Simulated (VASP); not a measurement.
# ScHg (Pm-3m) in VASP: a series of runs

ScHg is run at these levels: PBEsol; tasks: relaxation of cell and atoms, single point.

All numbers are computed with VASP 6.6.1; they aren't measurements. Logs are shortened: lines on timing, memory, paths and dates and some standing lists are left out, and cuts for length are marked.

**1. The cell of the first run**

The structure is cubic, space group Pm-3m (No. 221). The conventional cell has a = 3.480 Å, b = 3.480 Å, c = 3.480 Å, α = 90.00°, β = 90.00°, γ = 90.00°. Sc (site symmetry m-3m) has 8 Hg at 3.01 Å and 6 Sc at 3.48 Å within 4.0 Å. Hg (site symmetry m-3m) has 8 Sc at 3.01 Å and 6 Hg at 3.48 Å within 4.0 Å.

**2. Relaxation of cell and atoms, PBEsol**

File INCAR:

```
SYSTEM = ScHg
PREC = Accurate
ENCUT = 600
EDIFF = 1E-6
ISMEAR = -1
SIGMA = 0.05
LREAL = .False.
LASPH = .True.
NELM = 80
ALGO = Normal
ISIF = 3
LWAVE = .False.
LCHARG = .False.
GGA = PS
IBRION = 2
NSW = 100
EDIFFG = -0.002
```

File KPOINTS:

```
regular mesh
0
Gamma
  14 14 14
  0 0 0
```

File POSCAR:

```
ScHg
1.0
    3.4800000000      0.0000000000      0.0000000000
    0.0000000000      3.4800000000      0.0000000000
    0.0000000000      0.0000000000      3.4800000000
Sc Hg
1 1
Direct
    0.5000000000      0.5000000000      0.5000000000
    0.0000000000      0.0000000000      0.0000000000
```

Potentials or basis: VASP PAW PBE potentials, release 64 (Sc_sv, Hg).

The run is started by

```
$ cat potpaw_PBE.64/Sc_sv/POTCAR potpaw_PBE.64/Hg/POTCAR > POTCAR
$ mpirun -np 1 vasp_std > vasp.out
```

OUTCAR:

```text
SYSTEM = ScHg
   PREC = Accurate
   ENCUT = 600
   EDIFF = 1E-6
   ISMEAR = -1
   LREAL = .False.
   LASPH = .True.
   NELM = 80
   ISIF = 3
   GGA = PS
   IBRION = 2
   NSW = 100
   EDIFFG = -0.002

 ion  position               nearest neighbor table
   1  0.500  0.500  0.500-   2 3.01   2 3.01   2 3.01   2 3.01   2 3.01   2 3.01   2 3.01   2 3.01

   2  0.000  0.000  0.000-   1 3.01   1 3.01   1 3.01   1 3.01   1 3.01   1 3.01   1 3.01   1 3.01

  LATTYP: Found a simple cubic cell.
 ALAT       =     3.4800000000

  Lattice vectors:

 A1 = (   3.4800000000,   0.0000000000,   0.0000000000)
 A2 = (   0.0000000000,   3.4800000000,   0.0000000000)
 A3 = (   0.0000000000,   0.0000000000,   3.4800000000)

Analysis of symmetry for initial positions (statically):
=====================================================================
 Subroutine PRICEL returns:
 Original cell was already a primitive cell.

 Routine SETGRP: Setting up the symmetry group for a
 simple cubic supercell.

 Subroutine GETGRP returns: Found 48 space group operations
 (whereof 48 operations were pure point group operations)
 out of a pool of 48 trial point group operations.

The static configuration has the point symmetry O_h .

Analysis of symmetry for dynamics (positions and initial velocities):
=====================================================================
 Subroutine PRICEL returns:
 Original cell was already a primitive cell.

 Routine SETGRP: Setting up the symmetry group for a
 simple cubic supercell.

 Subroutine GETGRP returns: Found 48 space group operations
 (whereof 48 operations were pure point group operations)
 out of a pool of 48 trial point group operations.

The dynamic configuration has the point symmetry O_h .

 Subroutine INISYM returns: Found 48 space group operations
 (whereof 48 operations are pure point group operations),
 and found     1 'primitive' translations

----------------------------------------------------------------------------------------

                                     Primitive cell

  volume of cell :      42.1442

  direct lattice vectors                    reciprocal lattice vectors
     3.480000000  0.000000000  0.000000000     0.287356322  0.000000000  0.000000000
     0.000000000  3.480000000  0.000000000     0.000000000  0.287356322  0.000000000
     0.000000000  0.000000000  3.480000000     0.000000000  0.000000000  0.287356322

  length of vectors
     3.480000000  3.480000000  3.480000000     0.287356322  0.287356322  0.287356322

  position of ions in fractional coordinates (direct lattice)
     0.500000000  0.500000000  0.500000000
     0.000000000  0.000000000  0.000000000

  ion indices of the primitive-cell ions
   primitive index   ion index
                 1           1
                 2           2

----------------------------------------------------------------------------------------

 KPOINTS: regular mesh

Automatic generation of k-mesh.
 Grid dimensions read from file:
 generate k-points for:   14   14   14

 Generating k-lattice:

  Cartesian coordinates                     Fractional coordinates (reciprocal lattice)
     0.020525452  0.000000000  0.000000000     0.071428571  0.000000000  0.000000000
     0.000000000  0.020525452  0.000000000     0.000000000  0.071428571  0.000000000
     0.000000000  0.000000000  0.020525452     0.000000000  0.000000000  0.071428571

  Length of vectors
     0.020525452  0.020525452  0.020525452

  Shift w.r.t. Gamma in fractional coordinates (k-lattice)
     0.000000000  0.000000000  0.000000000

 Subroutine IBZKPT returns following result:
 ===========================================

 Found    120 irreducible k-points:

 Following reciprocal coordinates:
            Coordinates               Weight
  0.000000  0.000000  0.000000      1.000000
  0.071429  0.000000  0.000000      6.000000
  0.142857  0.000000  0.000000      6.000000
  0.214286  0.000000  0.000000      6.000000
  0.285714  0.000000  0.000000      6.000000
  0.357143  0.000000  0.000000      6.000000
[... 16 lines left out ...]
  0.285714  0.214286  0.000000     24.000000
  0.357143  0.214286  0.000000     24.000000
 [... further k-points ...]
   k-points           NKPTS =    120   k-points in BZ     NKDIM =    120   number of bands    NBANDS=     15
   number of dos      NEDOS =    301   number of ions     NIONS =      2
   total plane-waves  NPLWV =  21952
   dimension x,y,z NGX =    28 NGY =   28 NGZ =   28
   dimension x,y,z NGXF=    56 NGYF=   56 NGZF=   56
   ions per type =               1   1
   NGX,Y,Z   is equivalent  to a cutoff of  13.38, 13.38, 13.38 a.u.
   NGXF,Y,Z  is equivalent  to a cutoff of  26.75, 26.75, 26.75 a.u.
 SYSTEM =  ScHg
   PREC   = accura    normal or accurate (medium, high low for compatibility)
   ISTART =      0    job   : 0-new  1-cont  2-samecut
   ICHARG =      2    charge: 1-file 2-atom 10-const
   ISPIN  =      1    spin polarized calculation?
   LNONCOLLINEAR =      F non collinear calculations
   LSORBIT =      F    spin-orbit coupling
   LASPH  =      T    aspherical Exc in radial PAW
   ENCUT  =  600.0 eV  44.10 Ry    6.64 a.u.   6.95  6.95  6.95*2*pi/ulx,y,z
   NELM   =     80;   NELMIN=  2; NELMDL= -5     # of ELM steps
   EDIFF  = 0.1E-05   stopping-criterion for ELM
   LREAL  =      F    real-space projection
   EDIFFG = -.2E-02   stopping-criterion for IOM
   NSW    =    100    number of steps for IOM
   IBRION =      2    ionic relax: 0-MD 1-quasi-New 2-CG
   NFREE  =      1    steps in history (QN), initial steepest desc. (CG)
   ISIF   =      3    stress and relaxation
   ISYM   =      2    0-nonsym 1-usesym 2-fastsym
   POTIM  = 0.5000    time-step for ionic-motion
   TEBEG  =    0.0;   TEEND  =   0.0 temperature during run
   PSTRESS=    0.0 pullay stress
   NELECT =      23.0000    total number of electrons
   NUPDOWN=      -1.0000    fix difference up-down
   EMIN   =  10.00;   EMAX   =-10.00  energy-range for DOS
   EFERMI =   0.00;   METHOD = LEGACY
   ISMEAR =    -1;   SIGMA  =   0.05  broadening in eV -4-tet -1-fermi 0-gaus
   EFERMI_NEDOS =   21; number of points for ismear=-14 and -15
   IALGO  =     38    algorithm
   IMIX   =      4    mixing-type and parameters
     AMIX     =   0.40;   BMIX     =  1.00
     AMIX_MAG =   1.60;   BMIX_MAG =  1.00
  volume/ion in A,a.u.               =      21.07       142.20
  Fermi-wavevector in a.u.,A,eV,Ry     =   1.337842  2.528155 24.352000  1.789822
  Thomas-Fermi vector in A             =   2.466359
   LORBIT       =      0    0 simple, 1 ext, 2 COOP (PROOUT), +10 PAW based schemes
   GGA     = PS    functional components
   LHFCALC =     F    Hartree Fock is set to
   AEXX    =    0.0000 exact exchange contribution
   IVDW    =     0    specifies the selected vdW correction
   LEPSILON=     F    determine dielectric tensor
   LRPA    =     F    only Hartree local field effects (RPA)
 conjugate gradient relaxation of ions
 non-spin polarized calculation
  energy-cutoff  :      600.00
  volume of cell :       42.14
 maximum number of plane-waves:      1425
 NGX is ok and might be reduce to    28
   NGX = 13   NGY = 13   NGZ = 13

--------------------------------------- Ionic step        1  -------------------------------------------

 number of electron      22.9999996 magnetization

 Free energy of the ion-electron system (eV)
  ---------------------------------------------------
  ext. energy  EPLUGINS =         0.00000000
  ---------------------------------------------------
  free energy    TOTEN  =        -8.26338910 eV

  energy without entropy =       -8.24481171  energy(sigma->0) =       -8.25410040

------------------------ aborting loop because EDIFF is reached ----------------------------------------

  FORCE on cell =-STRESS in cart. coord.  units (eV):
  Direction    XX          YY          ZZ          XY          YZ          ZX
  --------------------------------------------------------------------------------------
  -------------------------------------------------------------------------------------
  Total       -0.1862990     -0.1862990     -0.1862990     -0.0000000     -0.0000000     -0.0000000
  in kB       -7.0824494     -7.0824494     -7.0824494     -0.0000000     -0.0000000     -0.0000000
  external PRESSURE =      -7.0824494 kB  Pullay stress =       0.0000000 kB

 VOLUME and BASIS-vectors are now :
 -----------------------------------------------------------------------------
  energy-cutoff  :      600.00
  volume of cell :       42.14
      direct lattice vectors                 reciprocal lattice vectors
     3.480000000  0.000000000  0.000000000     0.287356322  0.000000000  0.000000000
     0.000000000  3.480000000  0.000000000     0.000000000  0.287356322  0.000000000
     0.000000000  0.000000000  3.480000000     0.000000000  0.000000000  0.287356322

 POSITION                                       TOTAL-FORCE (eV/Angst)
 -----------------------------------------------------------------------------------
      1.74000      1.74000      1.74000         0.000000      0.000000      0.000000
      0.00000      0.00000      0.00000         0.000000      0.000000      0.000000
 -----------------------------------------------------------------------------------
    total drift:                                0.000000      0.000000      0.000000

  FREE ENERGIE OF THE ION-ELECTRON SYSTEM (eV)
  ---------------------------------------------------
  free  energy   TOTEN  =        -8.2633890995 eV

  energy  without entropy=       -8.2448117058  energy(sigma->0) =       -8.25410040

--------------------------------------- Ionic step        2  -------------------------------------------

 number of electron      22.9999994 magnetization

 E-fermi :   4.5442     XC(G=0): -11.2452

 val. band max:        4.5395190899   @ k =   0.3571   0.2143   0.2143
 cond. band min:       4.5525528665   @ k =   0.2143   0.2143   0.2143
 fundamental gap:      0.0130337765
 Fermi energy:         4.5442432020

 k-point     1 :       0.0000    0.0000    0.0000
  band No.  band energies     occupation
      1     -45.3127      2.00000
      2     -23.9732      2.00000
      3     -23.9732      2.00000
      4     -23.9732      2.00000
      5      -4.1723      2.00000
      6      -3.5194      2.00000
      7      -3.5194      2.00000
      8      -2.6458      2.00000
      9      -2.6458      2.00000
     10      -2.6458      2.00000
     11       4.8612      0.00353
     12       4.8612      0.00353
     13       7.0519      0.00000
     14       7.0519      0.00000
     15       7.0519      0.00000
[... 436 lines left out ...]
 POSITION                                       TOTAL-FORCE (eV/Angst)
 -----------------------------------------------------------------------------------
      1.73218      1.73218      1.73218        -0.000000     -0.000000      0.000000
      0.00000      0.00000      0.00000         0.000000      0.000000      0.000000
 -----------------------------------------------------------------------------------
    total drift:                                0.000000      0.000000      0.000000

  FREE ENERGIE OF THE ION-ELECTRON SYSTEM (eV)
  ---------------------------------------------------
  free  energy   TOTEN  =        -8.2636952430 eV

  energy  without entropy=       -8.2450706691  energy(sigma->0) =       -8.25438296

--------------------------------------- Ionic step        3  -------------------------------------------

 number of electron      22.9999995 magnetization

 Free energy of the ion-electron system (eV)
  ---------------------------------------------------
  ext. energy  EPLUGINS =         0.00000000
  ---------------------------------------------------
  free energy    TOTEN  =        -8.26407790 eV

  energy without entropy =       -8.24547571  energy(sigma->0) =       -8.25477681

 E-fermi :   4.4990     XC(G=0): -11.2160

 val. band max:        4.4946935646   @ k =   0.3571   0.2143   0.2143
 cond. band min:       4.5060748201   @ k =   0.2143   0.2143   0.2143
 fundamental gap:      0.0113812555
 Fermi energy:         4.4989857245

 k-point     1 :       0.0000    0.0000    0.0000
  band No.  band energies     occupation
      1     -45.3738      2.00000
      2     -24.0338      2.00000
      3     -24.0338      2.00000
      4     -24.0338      2.00000
      5      -4.1839      2.00000
      6      -3.5386      2.00000
      7      -3.5386      2.00000
      8      -2.6771      2.00000
      9      -2.6771      2.00000
     10      -2.6771      2.00000
     11       4.8129      0.00375
     12       4.8129      0.00375
     13       6.9873      0.00000
     14       6.9873      0.00000
     15       6.9873      0.00000
[... 436 lines left out ...]
 POSITION                                       TOTAL-FORCE (eV/Angst)
 -----------------------------------------------------------------------------------
      1.73555      1.73555      1.73555        -0.000000     -0.000000      0.000000
      0.00000      0.00000      0.00000         0.000000      0.000000      0.000000
 -----------------------------------------------------------------------------------
    total drift:                                0.000000      0.000000      0.000000

  FREE ENERGIE OF THE ION-ELECTRON SYSTEM (eV)
  ---------------------------------------------------
  free  energy   TOTEN  =        -8.2640779046 eV

  energy  without entropy=       -8.2454757095  energy(sigma->0) =       -8.25477681

 reached required accuracy - stopping structural energy minimisation
```

It took 4.6 min on 1 thread of Intel Xeon 8259CL, shared host; peak memory 0.25 GiB.

What came out:

```yaml
Free_energy: -8.2641 eV
Relaxed_volume: 20.91 Å³/atom
Relaxed_cell: a = 3.471 Å, b = 3.471 Å, c = 3.471 Å, α = 90.00°, β = 90.00°, γ = 90.00°
Space_group_after_relaxing_to_0.1_Å: Pm-3m (No. 221)
Energy_gained_by_relaxing: 0.3 meV/atom
Ionic_steps: 3
Pressure_after_relaxing: 0.0 GPa
Band_gap_on_the_k_mesh: zero (an odd number of electrons rules out a gap without spin polarisation)
```

Step by step:
```
step  energy change (eV)  largest force (eV/Å)  pressure (GPa)  volume (Å³)
   1              0.0000                0.0000           -0.71        42.14
   2             -0.0003                0.0000            0.54        41.58
   3             -0.0007                0.0000           -0.01        41.82
```

Final structure:
```yaml
crystal:
  lattice:
    - [3.47110, 0.00000, 0.00000]
    - [0.00000, 3.47110, 0.00000]
    - [0.00000, 0.00000, 3.47110]
  atoms:
    - { symbol: Sc, position: [0.50000, 0.50000, 0.50000] }
    - { symbol: Hg, position: [0.00000, 0.00000, 0.00000] }
```

Caveat: the PAW data sets were made with another functional, which shifts forces and pressure a little; spin-orbit coupling is left out, which moves the levels of the heavy elements.

**3. Single point, PBEsol**

This run uses another cell than the first one, of 18.35 Å³/atom.

File INCAR:

```
SYSTEM = ScHg
PREC = Accurate
ENCUT = 520
EDIFF = 1E-6
ISMEAR = -1
SIGMA = 0.05
LREAL = .False.
LASPH = .True.
NELM = 60
ALGO = Normal
ISIF = 2
LWAVE = .False.
LCHARG = .False.
GGA = PS
NBANDS = 18
```

File KPOINTS:

```
Automatic mesh
0
Gamma
  14 14 14
  0 0 0
```

File POSCAR:

```
ScHg
1.0
    3.3230100820      0.0000000000      0.0000000000
    0.0000000000      3.3230100820      0.0000000000
    0.0000000000      0.0000000000      3.3230100820
Sc Hg
1 1
Direct
    0.5000000000      0.5000000000      0.5000000000
    0.0000000000      0.0000000000      0.0000000000
```

Potentials or basis: VASP PAW PBE potentials, release 64 (Sc_sv, Hg).

The run is started by

```
$ cat potpaw_PBE.64/Sc_sv/POTCAR potpaw_PBE.64/Hg/POTCAR > POTCAR
$ mpirun -np 1 vasp_std > vasp.out
```

It took 68 s on 1 thread of Intel Xeon 8259CL, shared host; peak memory 0.22 GiB.

It converged, with:

- Free energy: -8.0432 eV
- Pressure: 15.4 GPa
- Band gap on the k mesh: zero (an odd number of electrons rules out a gap without spin polarisation)

Levels at points of the mesh, in eV from the Fermi level:
```
           k point  band 9  band 10  band 11  band 12  band 13  band 14  band 15  band 16
(0.00, 0.00, 0.00)   -7.53    -7.53     0.39     0.39     2.96     2.96     2.96     5.53
(0.50, 0.00, 0.00)   -7.41    -5.16    -4.32    -0.18     0.84     0.84     2.64     3.78
(0.50, 0.50, 0.00)   -6.87    -4.24    -1.09    -1.09     0.78     2.50     2.50     3.51
(0.50, 0.50, 0.50)   -6.84    -2.21    -2.21    -2.21    -0.44     3.59     3.59     6.37
```

Caveat: the cell stands under pressure; the PAW data sets were made with another functional, which shifts forces and pressure a little; spin-orbit coupling is left out, which moves the levels of the heavy elements.

**4. Single point, PBEsol**

This run uses another cell than the first one, of 19.01 Å³/atom.

File INCAR:

```
PREC     = Accurate       # precision mode
ENCUT    = 520            # plane-wave cutoff, eV
EDIFF    = 1E-7           # SCF threshold, eV
ISMEAR   = -1             # smearing method
SIGMA    = 0.05           # smearing width, eV
LREAL    = F              # projectors in reciprocal space
LASPH    = T              # aspherical terms in the spheres
NELM     = 80             # most SCF steps
ALGO     = Normal         # electronic algorithm
ISIF     = 2              # what is computed and relaxed
LWAVE    = F              # write WAVECAR
LCHARG   = F              # write CHGCAR
GGA      = PS             # functional
NBANDS   = 18             # bands
```

File KPOINTS:

```
Automatic mesh
0
Gamma
  14 14 14
```

File POSCAR:

```
ScHg
1.0
    3.3623641165      0.0000000000      0.0000000000
    0.0000000000      3.3623641165      0.0000000000
    0.0000000000      0.0000000000      3.3623641165
Sc Hg
1 1
Direct
    0.5000000000      0.5000000000      0.5000000000
    0.0000000000      0.0000000000      0.0000000000
```

The run is started by

```
$ cat potpaw_PBE.64/Sc_sv/POTCAR potpaw_PBE.64/Hg/POTCAR > POTCAR
$ mpirun -np 1 vasp_std > vasp.out
```

Run time: 72 s. Hardware: 1 thread of Intel Xeon 8259CL, shared host; peak memory 0.23 GiB.

It converged, with:

| Property | Result |
| --- | --- |
| Free energy | -8.1496 eV |
| Pressure | 10.4 GPa |
| Band gap on the k mesh | zero (an odd number of electrons rules out a gap without spin polarisation) |

Levels at points of the mesh, in eV from the Fermi level:
| k point | band 10 | band 11 | band 12 | band 13 | band 14 | band 15 |
| --- | --- | --- | --- | --- | --- | --- |
| (0.00, 0.00, 0.00) | -7.42 | 0.37 | 0.37 | 2.83 | 2.83 | 2.83 |
| (0.50, 0.00, 0.00) | -5.15 | -4.21 | -0.14 | 0.83 | 0.83 | 2.54 |
| (0.50, 0.50, 0.00) | -4.20 | -1.08 | -1.08 | 0.73 | 2.38 | 2.38 |
| (0.50, 0.50, 0.50) | -2.10 | -2.10 | -2.10 | -0.56 | 3.43 | 3.43 |

Caveat: the cell stands under pressure; the PAW data sets were made with another functional, which shifts forces and pressure a little; spin-orbit coupling is left out, which moves the levels of the heavy elements.

(Part 1 of 2 ends here.)
